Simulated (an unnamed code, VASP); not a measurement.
## Bi2Te3: VASP beside the unnamed code

Wanted: the spread between two codes on one cell, functional and k mesh. The structure shown is the end of the VASP relaxation below.

Program: the unnamed code. Level of theory: plane waves, with VASP 6.6.1 beside it; single point at r2SCAN and band structure at r2SCAN. Results are calculated unless marked as measured.

## (1) Starting point

The cell holds 5 atoms: 3 Te and 2 Bi. Its edges and angles: a = 4.386 Å, b = 4.386 Å, c = 22.553 Å, α = 90.0°, β = 90.0°, γ = 120.0°. It derives from Bi2Te3 (Tellurobismuthite). As first built, before any earlier steps moved the atoms (in the runner's words): kind sheets cut from a layered crystal; sheets 1. Vacuum lies along c.

As a file:

```
Te Bi
1.0
     4.38600    0.00000    0.00000
    -2.19300    3.79839    0.00000
     0.00000    0.00000   22.55309
Te Bi
3 2
Direct
  0.33333 0.66667 0.66709
  0.66667 0.33333 0.50000
  0.00000 0.00000 0.33291
  0.00000 0.00000 0.59094
  0.33333 0.66667 0.40906
```

## (2) VASP: relaxation, r2SCAN

This run makes the geometry at which the two programs are then compared.

Lines of VASP's logs that name or quote its potential files are left out.

File INCAR:

```
SYSTEM = Bi2Te3
PREC = Normal
ENCUT = 300
EDIFF = 1E-05
NELM = 120
ISMEAR = 0
SIGMA = 0.05
LREAL = .FALSE.
ALGO = Normal
METAGGA = R2SCAN
LASPH = .TRUE.
NBANDS = 20
LORBIT = 11
LWAVE = .FALSE.
LCHARG = .FALSE.
KPAR = 2
IBRION = 2
NSW = 40
ISIF = 2
EDIFFG = -0.03
POTIM = 0.4
MAXMIX = 40
IDIPOL = 3
LDIPOL = .TRUE.
DIPOL = 0.5 0.5 0.5
```

File POSCAR:

```
Bi2Te3
1.0
    4.3860000000      0.0000000000      0.0000000000
   -2.1930000000      3.7983874210      0.0000000000
    0.0000000000      0.0000000000     22.5530903334
Te Bi
3 2
Direct
    0.3333333330      0.6666666670      0.6674513390
    0.6666666670      0.3333333330      0.5000000000
    0.0000000000      0.0000000000      0.3325486610
    0.0000000000      0.0000000000      0.5901487690
    0.3333333330      0.6666666670      0.4098512310
```

File KPOINTS:

```
Automatic mesh
0
Gamma
6 6 1
0 0 0
```

Potentials, in the order of the species: Te and Bi (PBE family, release 64).

Started as:

```
$ mpirun -np 2 vasp_std
```

Numbers of over 12 decimals in the logs are rounded to 6 here.

The log of the run:

```text
[banner, memory and clock lines left out]
running    2 mpi-ranks, on    1 nodes
 distrk:  each k-point on    1 cores,    2 groups
 distr:  one band on    1 cores,    1 groups

 POSCAR found type information on POSCAR TeBi
 POSCAR found :  2 types and       5 ions
|                                                                             |
|               ----> ADVICE to this user running VASP <----                  |
|                                                                             |
|     You enforced a specific xc type in the INCAR file but a different       |
|     [... a line on the potential file left out ...]
|     I HOPE YOU KNOW WHAT YOU ARE DOING!                                     |
|                                                                             |

 LDA part: xc-table for (None), standard interpolation
 POSCAR, INCAR and KPOINTS ok, starting setup
 FFT: planning ... GRIDC
 FFT: planning ... GRID_SOFT
 FFT: planning ... GRID
 WAVECAR not read
 entering main loop
       N       E                     dE             d eps       ncg     rms          rms(c)
DAV:   1    -0.328252961043E+02   -0.32825E+02   -0.68148E+03   280   0.665E+02
DAV:   2    -0.182870235845E+03   -0.15004E+03   -0.14756E+03   440   0.141E+02
DAV:   3    -0.197842340700E+03   -0.14972E+02   -0.14870E+02   328   0.521E+01
DAV:   4    -0.198506185525E+03   -0.66384E+00   -0.66274E+00   448   0.121E+01
DAV:   5    -0.198513742250E+03   -0.75567E-02   -0.75547E-02   400   0.154E+00    0.682E+00
DAV:   6    -0.194416924768E+03    0.40968E+01   -0.17002E+00   312   0.639E+00    0.566E+00
DAV:   7    -0.194491033853E+03   -0.74109E-01   -0.41491E-01   336   0.335E+00    0.225E+00
DAV:   8    -0.194517009352E+03   -0.25975E-01   -0.92740E-02   304   0.141E+00    0.854E-01
DAV:   9    -0.194515233631E+03    0.17757E-02   -0.63625E-03   336   0.643E-01    0.431E-01
DAV:  10    -0.194515812475E+03   -0.57884E-03   -0.57843E-03   312   0.339E-01    0.155E-01
DAV:  11    -0.194515790534E+03    0.21940E-04   -0.69261E-04   316   0.148E-01    0.123E-01
DAV:  12    -0.194515852580E+03   -0.62046E-04   -0.10214E-04   380   0.523E-02    0.555E-02
DAV:  13    -0.194515936777E+03   -0.84197E-04   -0.41081E-05   304   0.386E-02    0.789E-03
DAV:  14    -0.194515958058E+03   -0.21280E-04   -0.35536E-06   168   0.123E-02    0.836E-03
DAV:  15    -0.194516031009E+03   -0.72951E-04   -0.17636E-05   292   0.215E-02    0.795E-03
DAV:  16    -0.194516040629E+03   -0.96208E-05   -0.19042E-06   180   0.120E-02
   1 F= -.19451604E+03 E0= -.19451604E+03  d E =-.194516E+03
[...]
2 F= -.19452008E+03 E0= -.19452008E+03  d E =-.403511E-02
[...]
3 F= -.19452120E+03 E0= -.19452120E+03  d E =-.515818E-02
[...]
4 F= -.19452123E+03 E0= -.19452123E+03  d E =-.519146E-02
 curvature:  -0.94 expect dE=-0.891E-04 dE for cont linesearch -0.146E-08
 trial: gam= 0.01815 g(F)=  0.949E-04 g(S)=  0.000E+00 ort =-0.290E-05 (trialstep = 0.118E+01)
 search vector abs. value=  0.966E-04
 bond charge predicted
       N       E                     dE             d eps       ncg     rms          rms(c)
DAV:   1    -0.194521312975E+03   -0.82634E-04   -0.20531E-03   280   0.213E-01    0.151E-02
DAV:   2    -0.194521331975E+03   -0.18999E-04   -0.11987E-04   304   0.535E-02    0.242E-02
DAV:   3    -0.194521336506E+03   -0.45309E-05   -0.64870E-06   232   0.163E-02
   5 F= -.19452134E+03 E0= -.19452134E+03  d E =-.104421E-03
 ZBRENT: can't locate minimum, use default step
 trial-energy change:   -0.000104  1 .order   -0.000107   -0.000112   -0.000102
 step:   4.7138(harm= 13.9755)  dis= 0.00516  next Energy=  -194.521895 (dE=-0.663E-03)
 reached required accuracy - stopping structural energy minimisation
```

Hardware: 2 MPI ranks of Intel Xeon Platinum 8488C (Sapphire Rapids), shared host.

From OUTCAR (step 2):

```text
ion  position               nearest neighbor table
   1  0.333  0.667  0.667-   4 3.07   4 3.07   4 3.07
   2  0.667  0.333  0.500-   5 3.25   4 3.25   5 3.25   4 3.25   4 3.25   5 3.25
   3  0.000  0.000  0.333-   5 3.07   5 3.07   5 3.07
   4  0.000  0.000  0.590-   1 3.07   1 3.07   1 3.07   2 3.25   2 3.25   2 3.25
   5  0.333  0.667  0.410-   3 3.07   3 3.07   3 3.07   2 3.25   2 3.25   2 3.25

  LATTYP: Found a hexagonal cell.
 ALAT       =     4.3860000000
 C/A-ratio  =     5.1420634595

 Subroutine GETGRP returns: Found 12 space group operations
 (whereof  6 operations were pure point group operations)

The static configuration has the point symmetry C_3v.
 The point group associated with its full space group is D_3d.

 Found      7 irreducible k-points:

   k-points           NKPTS =      7   k-points in BZ     NKDIM =      7   number of bands    NBANDS=     20

   dimension x,y,z NGX =    20 NGY =   20 NGZ =   96
   dimension x,y,z NGXF=    40 NGYF=   40 NGZF=  192

   ENCUT  =  300.0 eV  22.05 Ry    4.70 a.u.   6.19  6.19 31.85*2*pi/ulx,y,z

   NELECT =      28.0000    total number of electrons

 k-points in reciprocal lattice and weights: Automatic mesh
   0.00000000  0.00000000  0.00000000       0.028
   0.16666667 -0.00000000  0.00000000       0.167
   0.33333333  0.00000000  0.00000000       0.167
   0.50000000  0.00000000  0.00000000       0.083
   0.16666667  0.16666667  0.00000000       0.167
   0.33333333  0.16666667  0.00000000       0.333
   0.33333333  0.33333333  0.00000000       0.056

 dipolmoment           0.000000      0.000000      0.000002 electrons x Angstroem

 average (electrostatic) potential at core
       1 -99.3342       2 -99.1718       3 -99.3343       4 -72.5238       5 -72.5238

 E-fermi :  -0.6787

 k-point     1 :       0.0000    0.0000    0.0000
  band No.  band energies     occupation
    ...
     10      -1.8237      2.00000
     11      -1.6517      2.00000
     12      -1.2989      2.00000
     13      -1.2332      2.00000
     14      -1.2332      2.00000
     15       0.4148      0.00000
     16       0.8532      0.00000
     17       0.8532      0.00000
     18       1.7915      0.00000
     19       1.8441      0.00000
    ...

 k-point     2 :       0.1667   -0.0000    0.0000
  band No.  band energies     occupation
    ...
     10      -2.1688      2.00000
     11      -2.1529      2.00000
     12      -1.2291      2.00000
     13      -1.1807      2.00000
     14      -0.9030      2.00000
     15       0.8139      0.00000
     16       1.2173      0.00000
     17       1.3647      0.00000
     18       2.1332      0.00000
     19       2.2651      0.00000
    ...

 k-point     3 :       0.3333    0.0000    0.0000
  band No.  band energies     occupation
    ...
     10      -2.7216      2.00000
     11      -2.4565      2.00000
     12      -1.8447      2.00000
     13      -1.3449      2.00000
     14      -1.2702      2.00000
     15       0.9456      0.00000
     16       1.5481      0.00000
     17       1.7663      0.00000
     18       2.6416      0.00000
     19       2.9545      0.00000
    ...

  Total        0.3958608      0.3958608      0.2399635      0.0000000      0.0000000      0.0000000
  in kB        1.6880261      1.6880261      1.0232503      0.0000000      0.0000000      0.0000000
  external PRESSURE =       1.4664341 kB  Pullay stress =       0.0000000 kB

  energy-cutoff  :      300.00
  volume of cell :      375.73
      direct lattice vectors                 reciprocal lattice vectors
     4.386000000  0.000000000  0.000000000     0.227998176  0.131634808  0.000000000
    -2.193000000  3.798387421  0.000000000     0.000000000  0.263269617  0.000000000
     0.000000000  0.000000000 22.553090333     0.000000000  0.000000000  0.044339822

 POSITION                                       TOTAL-FORCE (eV/Angst)
 -----------------------------------------------------------------------------------
     -0.00000      2.53226     15.04497         0.000000     -0.000000      0.027553
      2.19300      1.26613     11.27655        -0.000000     -0.000000     -0.000000
     -0.00000      0.00000      7.50812        -0.000000     -0.000000     -0.027553
      0.00000      0.00000     13.32749        -0.000000      0.000000      0.016280
     -0.00000      2.53226      9.22560         0.000000     -0.000000     -0.016280
 -----------------------------------------------------------------------------------
    total drift:                                0.000002     -0.000001     -0.000069

  FREE ENERGIE OF THE ION-ELECTRON SYSTEM (eV)
  ---------------------------------------------------
  free  energy   TOTEN  =      -194.5213365056 eV

  energy  without entropy=     -194.5213365055  energy(sigma->0) =     -194.52133651

 reached required accuracy - stopping structural energy minimisation

 vacuum level on the upper side and lower side of the slab         4.752         4.750

 total charge
# of ion       s       p       d       tot
------------------------------------------
    1        1.396   1.977   0.019   3.391
    2        1.381   2.035   0.021   3.437
    3        1.396   1.977   0.019   3.391
    4        1.765   1.548   0.132   3.445
    5        1.765   1.548   0.132   3.445
--------------------------------------------------
tot          7.703   9.084   0.323  17.110

[... 3 further parts left out ...]
```

CONTCAR:

```
Bi2Te3
   1.00000000000000
     4.3860000000000001    0.0000000000000000    0.0000000000000000
    -2.1930000000000001    3.7983874210000002    0.0000000000000000
     0.0000000000000000    0.0000000000000000   22.5530903334000001
  Te              Bi
     3     2
Direct
     0.3333333329999988    0.6666666670000012    0.6670912348216373
     0.6666666670000012    0.3333333329999988    0.5000000000000000
     0.0000000000000000    0.0000000000000000    0.3329087651783626
     0.0000000000000000    0.0000000000000000    0.5909386098506245
     0.3333333329999988    0.6666666670000012    0.4090613901493755
```

The data set Bi keeps the semicore shell frozen, which is cheaper and a little less accurate.

## (3) the unnamed code: single point, r2SCAN

The unnamed code runs on its default PAW (the set named soft_2) files.

The same cell, functional, mesh and smearing now go to the unnamed code, which takes its cutoff from its data sets.

File input.yaml:

```yaml
crystal:
  lattice:
    - [4.386, 0.0, 0.0]
    - [-2.193, 3.79838742, 0.0]
    - [0.0, 0.0, 22.55309033]
  atoms:
    - { symbol: Te, position: [0.33333333, 0.66666667, 0.66709123] }
    - { symbol: Te, position: [0.66666667, 0.33333333, 0.5] }
    - { symbol: Te, position: [0.0, 0.0, 0.33290877] }
    - { symbol: Bi, position: [0.0, 0.0, 0.59093861] }
    - { symbol: Bi, position: [0.33333333, 0.66666667, 0.40906139] }
hamiltonian:
  xc: r2scan
  pseudopotentials: { kind: paw }
kpoints:
  mp_grid: { grid: [6, 6, 1] }
scf:
  occupations: { method: gaussian, width: 0.05 }
  n_extra_bands: 5
efield:
  axis: 3
  dipole_correction: true
  ramp_width: 0.04
output:
  forces: true
  eigenvalues: true
```

Started as:

```
$ dft run input.yaml --threads 2 --pin off --max-ram 4608MiB --backend cpu --events-out ev --progress --plain --runs-dir out
```

The log of the run:

```text
scf.n_extra_bands = 5 over 39 filled bands (N_el = 78.0): the run solves 44 bands
Engine: dft, aarch64-unknown-linux-gnu
Pseudopotentials: kind: paw
Pseudopotential: Te, paw, valence charge 16, recommended cutoff 500 eV (meta_gga), Te.paw
Pseudopotential: Bi, paw, valence charge 15, recommended cutoff 500 eV (meta_gga), Bi.paw
Functional definition: r2SCAN
  parameter k0 = 0.174
  parameter k1 = 0.065
  parameter a1 = 4.9479
  exchange = r2scan_x(k0 = k0, k1 = k1, a1 = a1)
  correlation = r2scan_c
Crystal: 5 atoms, lattice volume = 375.728 Å³
Basis set: ecut = 500 eV, 9413 PW (Γ), exchange–correlation on 128×128×720 points (64 copies of the dense FFT grid, shifted against one another)
Bands: 44, of which v1, the nominal top of the filled ones, is band 39 counted from 1 (38 counted from 0)
Symmetry: 6 space group operations
k-points: 7 of 36 (time reversal used)
Non-local potential: Te, projectors of the file, l = 0: 2, l = 1: 2, l = 2: 2, l = 3: 2
Non-local potential: Bi, projectors of the file, l = 0: 2, l = 1: 2, l = 2: 2, l = 3: 2
PAW form: soft (Blöchl's): semilocal exchange-correlation on the pseudo side does not see the compensation charge
PAW frozen core: Te, regenerated for the run's functional (the file was generated under x = pbe(κ = 0.804, μ = 0.219515), c = pbe(β = 0.066725))
PAW frozen core: Bi, regenerated for the run's functional (the file was generated under x = pbe(κ = 0.804, μ = 0.219515), c = pbe(β = 0.066725))
PAW one-centre angular grid: Te, 590 points (default); XC on 160 Gauss nodes
PAW one-centre angular grid: Bi, 590 points (default); XC on 160 Gauss nodes
Initial density: superposition of atomic densities (neutral atoms: chi_scale 0, normalization atom), corrected by the library's trained network
Initial wavefunctions: pseudopotential atomic-orbital guess
Functional: x = r2scan, c = r2scan; τ floored in thin density (d = 2e-4 eV/Å³)
SCF iter   1: F=—  HF=-45807.836038 eV  |F-HF|=—  |Δ(HF+E_count)|=         —  Δρ=2.44e-3  dr2=1.17e-1  dr2_τ=6.12e-3  ethr=1.77e-3  p=0.000 e·Å  D=2.10e-14 V/Å  ΔV_dip=-0.00 eV  dr2_dipole=1.20e-8  V_vac-E_F(+/−)=4.79/4.79 eV  ⟨swp⟩=10.4  Hψ=1423  notcnv=0
efield: sawtooth ramp at fractional position 0.9800 (placed from the atoms, in the widest stretch of the axis that holds none; the zero of the levels goes with the place), width 0.0400; the density the first Hamiltonian is built on has a dipole p = 0.000 e·Å; the dipole correction subtracts the counter field D = 2.10e-14 V/Å, which shifts the + side's vacuum level by -0.00 eV against the − side's; the planar-averaged density in the ramp window peaks in size at 1.0e-5 e/Å³
preconditioner: auto → Resta (q_TF=auto, 2.099 Å⁻¹)  ε∞=2.7  [insulator: Δε(μ)=1.348 eV  Ē_g=7.869 eV  σ=0.050 eV  W_gap=1.00  n_scr=68 (ndim 8)  ℏωp=10.1 eV  f_vac=0.521  D(μ)=0.00/eV (n_scr^D=0)  ε∞_Penn≈2.7  vacuum switching on, ρ_ref=4.5e-3 e/Å³]
SCF iter   2: F=—  HF=-45807.848840 eV  |F-HF|=—  |Δ(HF+E_count)|=   1.28e-2  Δρ=1.68e-3  dr2=6.64e-2  dr2_τ=5.60e-4  ethr=1.50e-4  p=-0.000 e·Å  D=-2.27e-5 V/Å  ΔV_dip=0.00 eV  dr2_dipole=2.28e-7  V_vac-E_F(+/−)=5.05/5.05 eV  ⟨swp⟩=3.1  Hψ=465  notcnv=0  defer=7
SCF iter   3: F=—  HF=-45807.843129 eV  |F-HF|=—  |Δ(HF+E_count)|=   5.71e-3  Δρ=9.33e-4  dr2=4.15e-3  dr2_τ=6.13e-5  ethr=8.51e-5  p=0.000 e·Å  D=2.61e-5 V/Å  ΔV_dip=-0.00 eV  dr2_dipole=2.85e-7  V_vac-E_F(+/−)=4.95/4.95 eV  ⟨swp⟩=3.0  Hψ=383  notcnv=0  defer=7
SCF iter   4: F=—  HF=-45807.844390 eV  |F-HF|=—  |Δ(HF+E_count)|=   1.26e-3  Δρ=2.52e-4  dr2=1.72e-4  dr2_τ=1.05e-5  ethr=5.32e-6  p=-0.000 e·Å  D=-1.83e-4 V/Å  ΔV_dip=0.00 eV  dr2_dipole=1.39e-5  V_vac-E_F(+/−)=5.00/5.00 eV  ⟨swp⟩=3.0  Hψ=591  notcnv=0  defer=7
SCF iter   5: F=—  HF=-45807.844531 eV  |F-HF|=—  |Δ(HF+E_count)|=   1.41e-4  Δρ=9.88e-5  dr2=4.75e-4  dr2_τ=8.31e-7  ethr=2.21e-7  p=0.002 e·Å  D=8.10e-4 V/Å  ΔV_dip=-0.02 eV  dr2_dipole=2.82e-4  V_vac-E_F(+/−)=4.99/5.01 eV  ⟨swp⟩=2.9  Hψ=622  notcnv=0  defer=7
SCF iter   6: F=—  HF=-45807.844552 eV  |F-HF|=—  |Δ(HF+E_count)|=   2.05e-5  Δρ=8.49e-5  dr2=5.66e-4  dr2_τ=6.93e-7  ethr=2.21e-7  p=-0.002 e·Å  D=-8.95e-4 V/Å  ΔV_dip=0.02 eV  dr2_dipole=3.43e-4  V_vac-E_F(+/−)=5.01/4.99 eV  ⟨swp⟩=2.0  Hψ=355  notcnv=0  defer=7
SCF iter   7: F=—  HF=-45807.844514 eV  |F-HF|=—  |Δ(HF+E_count)|=   3.74e-5  Δρ=3.06e-5  dr2=5.45e-5  dr2_τ=3.24e-8  ethr=2.21e-7  p=-0.001 e·Å  D=-2.68e-4 V/Å  ΔV_dip=0.01 eV  dr2_dipole=3.25e-5  V_vac-E_F(+/−)=5.00/5.00 eV  ⟨swp⟩=1.3  Hψ=308  notcnv=0  defer=7
SCF iter   8: F=—  HF=-45807.844572 eV  |F-HF|=—  |Δ(HF+E_count)|=   5.76e-5  Δρ=6.23e-6  dr2=1.04e-6  dr2_τ=2.56e-9  ethr=6.99e-8  p=-0.000 e·Å  D=-3.13e-5 V/Å  ΔV_dip=0.00 eV  dr2_dipole=5.59e-7  V_vac-E_F(+/−)=5.00/5.00 eV  ⟨swp⟩=1.1  Hψ=309  notcnv=0  defer=7
SCF iter   9: F=-45807.844572 eV  HF=-45807.844572 eV  |F-HF|=5.47e-9  |Δ(HF+E_count)|=   9.22e-8  Δρ=1.32e-6  dr2=8.64e-9  dr2_τ=1.60e-10  ethr=1.28e-10  p=0.000 e·Å  D=5.49e-7 V/Å  ΔV_dip=-0.00 eV  dr2_dipole=2.46e-10  V_vac-E_F(+/−)=5.00/5.00 eV  ⟨swp⟩=11.1  Hψ=1495  notcnv=0
SCF 1 converged in 9 iterations: F = -45807.844572 eV  dr2 = 8.64e-9
  greatest PAW one-centre occupation: 0.997 electrons in one spin orbital (limit 2), on the Te atom at site 2 (counted from 0), in its partial waves of l = 2
SCF converged after 9 iterations
Free energy (F): -45807.844572 eV
Harris-Foulkes:  -45807.844572 eV  (|F-HF|=5.47e-9)
Internal energy: -45807.844572 eV  (E = F + TS)
E sigma→0 (E₀):  -45807.844572 eV
Fermi energy:    1.370709 eV
Dipole field:    D = 0.000016 V/Å  (p = 0.000033 e·Å, saw-weighted, corrected)
Work function:   Φ+ = 4.9999 eV   Φ− = 5.0003 eV
Levels:          The Fermi level and band energies are counted from a zero that moves with the ramp; work functions are not
--- Per-component energies (eV) ---
  E_band       = -1653.633032
  E_kinetic    = 1139.849415
  E_local      = -47972.827881  (includes V_loc(G=0)·N_el)
  E_nonlocal   = 194.677380
  E_hartree    = 23678.021106
  E_xc         = -627.106133
  E_vxc        = -647.750345  (∫ρ·V_xc dr)
  E_paw        = -35436.299068  (= ΣΔE_a)
  E_vpaw       = -1765.971137  (= ΣTr[D̂ρ^β])
  E_aug_tail   = -0.000682  (compensation charges beyond the density's cutoff)
  E_vtau       = 42.346617  (kinetic-family band-sum trace: ∫τ·v_τ [+ j·A + Jᵃ·Aᵃ] dr)
  E_efield     = 0.000000  (sawtooth field / dipole correction)
  E_vefield    = 0.000000  (∫n·V_field dr)
  E_ewald      = 13213.235630
  E_core_change = 2.605661  (= ΣΔE_core)
  E_smearing   = -0.000000  (= −TS)
  E_closure    = -0.000000  (closes the sum)
  Σ components = -45807.844572   (vs F -45807.844572, Δ=0.00e0)
--- Forces (eV/Å), atoms counted from 1 ---
  atom   1  Te    -0.00000000    -0.00000000     0.00705969
  atom   2  Te    -0.00000000    -0.00000000    -0.00005283
  atom   3  Te     0.00000000     0.00000000    -0.00710120
  atom   4  Bi     0.00000000     0.00000000     0.04773751
  atom   5  Bi     0.00000000    -0.00000000    -0.04773551
  max |Σ_I F_I| component: 9.23e-5 eV/Å
--- Band table (eV; the first three rows and the last of 7) ---
  k-point 0: bands = [... 35 lower, -0.0477, 0.3221, 0.3726, 0.3726, 2.0343, 2.4592, 2.4592, 3.4011, ... 1 higher]
  k-point 1: bands = [... 35 lower, -0.5515, 0.3796, 0.4243, 0.7037, 2.4333, 2.8222, 2.9768, 3.7462, ... 1 higher]
  k-point 2: bands = [... 35 lower, -0.8539, -0.2400, 0.2602, 0.3400, 2.5628, 3.1507, 3.3738, 4.2549, ... 1 higher]
  k-point 6: bands = [... 35 lower, -1.5942, -0.4418, 0.3141, 0.3141, 2.9593, 3.5691, 3.5691, 4.8866, ... 1 higher]
```

It took 29 s on 2 threads of Arm Neoverse N1, shared host; peak memory 1.3 GiB; 57 s of CPU time.

In the SCF lines HF is the Harris–Foulkes energy and dr2 the Hartree energy of the density residual, in eV; the loop may stop once dr2 is under the threshold and the program's other checks hold. Hψ counts applications of the Hamiltonian.

## (4) Comparison

Known differences besides the potentials themselves: VASP keeps PBE cores, the unnamed code makes them for the functional; the data sets hold 78 valence electrons in the unnamed code (default PAW (the set named soft_2) files) and 28 in VASP; the cutoff is 500 eV in the unnamed code and 300 eV in VASP (PREC = Normal). Total energies have different zeros and are not compared.

Both answers:

```
              quantity  unnamed  VASP  difference
gap on the k mesh (eV)   1.331  1.318      +0.013
```

At this near-relaxed geometry the largest component of a force difference is 31 meV/Å. A gap on the mesh is an upper bound, since the band edges may lie between its points; neither run holds spin-orbit coupling, which can move the band edges of a compound of Bi. VASP's last cycles still show a density residual of 2e-03, so its state may not be settled.

## (5) Further runs

Further runs change the set-up of one program: the unnamed code's method, potentials or start, or VASP's data sets, cutoff or form of LDA. The table gives the unnamed code less VASP for each quantity, since a change that brings one quantity closer may part another.

```
                                    run  r.m.s. force difference (meV/Å)  gap on the k mesh (eV)
                               as above                               14                   0.013
                   cores kept as stored                               13                   0.012
The unnamed code's larger PAW set (cutoff 600 eV)                               13                   0.016
```

Wall times of the further runs, in the table's order: the unnamed code 29 s and the unnamed code 48 s, on 2 threads of Arm Neoverse N1, shared host.

[end of part 1 of 2]

[Lines on the potential files, build, host, timing and source positions are cut from VASP's logs without a mark.]

[Logs are printed without paths, hosts, clocks, repeated set-up lines and the standing remarks that a program may print on its own settings, such as how far it seeks lower states.]

[Hosts, paths, dates, database ids (printed as entryN), source tags and the programs' standing remarks are cut or masked in the printed files.]
